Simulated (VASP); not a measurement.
# MgSe: convergence, energy difference of two geometries

MgSe, Fm-3m (no. 225), 2 atoms in the cell. RPBE, energy difference of two geometries; PAW potentials Se, Mg (PBE set). VASP 6.6.1.

Wanted: energy difference within 0.125 meV/atom.

What the run is for: energy difference; Accuracy asked: tight; Second geometry: last atom moved by 0.05 A along z, cell strained by +1.5% along z.

The series start from Plane-wave cutoff (eV): 270; k-point mesh: 7 × 7 × 7; Precision mode (PREC): Accurate; Electronic threshold (eV): 1e-6; Aspherical gradient terms in the spheres (LASPH): yes; Electronic algorithm: ALGO=Normal. Each series keeps the choices made before it, and each single choice may use up half of a tolerance. Times cover all steps of a run.

## Plane-wave cutoff (eV)

| Plane-wave cutoff (eV) | Energy difference (meV/atom) | Time (s) |
|---|---|---|
| 170 | -3.79 | 4.5 |
| 210 | -4.15 | 5.0 |
| 240 | -4.12 | 5.9 |
| 270 | -4.05 | 7.6 |
| 320 | -4.02 | 7.7 |
| 370 | -4.01 | 7.7 |
| 440 | -4.00 | 11 |
| 550 | -3.99 | 13 |
| 600 (reference) | -3.99 | 16 |

Chosen: 270, the loosest value from which every tighter one stays within half of the tolerance.

## k-point mesh

| k-point mesh | Energy difference (meV/atom) | Time (s) |
|---|---|---|
| 2 × 2 × 2 | -17.43 | 4.9 |
| 3 × 3 × 3 | -7.30 | 4.9 |
| 4 × 4 × 4 | -4.83 | 5.8 |
| 5 × 5 × 5 | -4.24 | 6.4 |
| 6 × 6 × 6 | -4.12 | 8.0 |
| 7 × 7 × 7 | -4.05 | 7.6 |
| 9 × 9 × 9 | -4.03 | 13 |
| 11 × 11 × 11 | -4.03 | 19 |
| 14 × 14 × 14 (reference) | -4.03 | 30 |

Chosen: 7 × 7 × 7.

## Precision mode (PREC)

| Precision mode (PREC) | Energy difference (meV/atom) | Time (s) |
|---|---|---|
| SingleN | -4.20 | 5.0 |
| Normal | -4.06 | 5.2 |
| Single | -3.97 | 8.7 |
| Accurate (reference) | -4.05 | 7.6 |

Chosen: Accurate; the one before it in the list is off by more than half of the tolerance.

## Electronic threshold (eV)

| Electronic threshold (eV) | Energy difference (meV/atom) | Time (s) |
|---|---|---|
| 0.001 | -4.05 | 8.1 |
| 0.0001 | -4.05 | 7.4 |
| 1e-5 | -4.05 | 9.2 |
| 1e-6 | -4.05 | 7.6 |
| 1e-7 | -4.05 | 9.8 |
| 1e-8 (reference) | -4.05 | 11 |

Chosen: 0.001.

## Aspherical gradient terms in the spheres (LASPH)

| Aspherical gradient terms in the spheres (LASPH) | Energy difference (meV/atom) | Time (s) |
|---|---|---|
| yes | -4.05 | 8.1 |
| no | -4.05 | 5.3 |

Chosen: yes; no would be accurate enough too and is faster here.

## Electronic algorithm

| Electronic algorithm | Energy difference (meV/atom) | Time (s) |
|---|---|---|
| ALGO=Normal | -4.05 | 8.1 |
| ALGO=Fast | -4.05 | 7.6 |
| ALGO=VeryFast | -3.99 | 8.9 |
| ALGO=All ISEARCH=1 | -4.05 | 9.1 |
| ALGO=All ISEARCH=0 | -4.05 | 8.4 |
| ALGO=Damped TIME=0.4 | -4.04 | 8.9 |
| ALGO=Damped TIME=0.1 | -4.05 | 12 |

Chosen: ALGO=Normal; no other choice that stays within half of the tolerance saves 30 % of the time.

## All choices together

| Input | Energy difference (meV/atom) | Time (s) |
|---|---|---|
| the program's defaults (naive) | -4.65 | 1.4 |
| chosen settings | -4.05 | 8.1 |
| reference settings throughout | -3.97 | 76 |

The tolerance is met.

## The input

INCAR:
```
  ALGO = Normal
  EDIFF = 0.001
  EFERMI = MIDGAP
  ENCUT = 270
  GGA = RP
  GGA_COMPAT = False
  ISIF = 2
  ISMEAR = 0
  LASPH = True
  LCHARG = False
  LREAL = False
  LWAVE = False
  NELM = 120
  PREC = Accurate
  SIGMA = 0.03
```

KPOINTS:
```
Automatic mesh
0
Gamma
  7 7 7
  0 0 0
```

POSCAR.step1:
```
MgSe
1.0
    0.0000000000      2.7255000000      2.7255000000
    2.7255000000      0.0000000000      2.7255000000
    2.7255000000      2.7255000000      0.0000000000
Se Mg
1 1
Direct
    0.5000000000      0.5000000000      0.5000000000
    0.0000000000      0.0000000000      0.0000000000
```

POSCAR.step2:
```
MgSe
1.0
    0.0000000000      2.7255000000      2.7663825000
    2.7255000000      0.0000000000      2.7663825000
    2.7255000000      2.7255000000      0.0000000000
Se Mg
1 1
Direct
    0.5000000000      0.5000000000      0.5000000000
    0.0091726300      0.0091726300     -0.0091726300
```

Commands (each step's output is kept before the next begins):
```
cat potpaw_PBE.64/Se/POTCAR potpaw_PBE.64/Mg/POTCAR > POTCAR
cp POSCAR.step1 POSCAR
mpirun -np 1 vasp_std > vasp.out
cp POSCAR.step2 POSCAR
mpirun -np 1 vasp_std > vasp.out
```

The chosen input took VASP 6.6.1 8.1 s on 1 core (AMD EPYC 9R45 (Zen 5)), a shared host.

## An input that fails: tetrahedra on too few k points

VASP's message: IBZKPT: tetrahedron method fails for NKPT<4. NKPT = 1.

k mesh: 7 × 7 × 7 becomes 1 × 1 × 1.

Changes against the starting input:
```
- ISMEAR = 0
- NELM = 120
+ ISMEAR = -5
+ NELM = 89
```
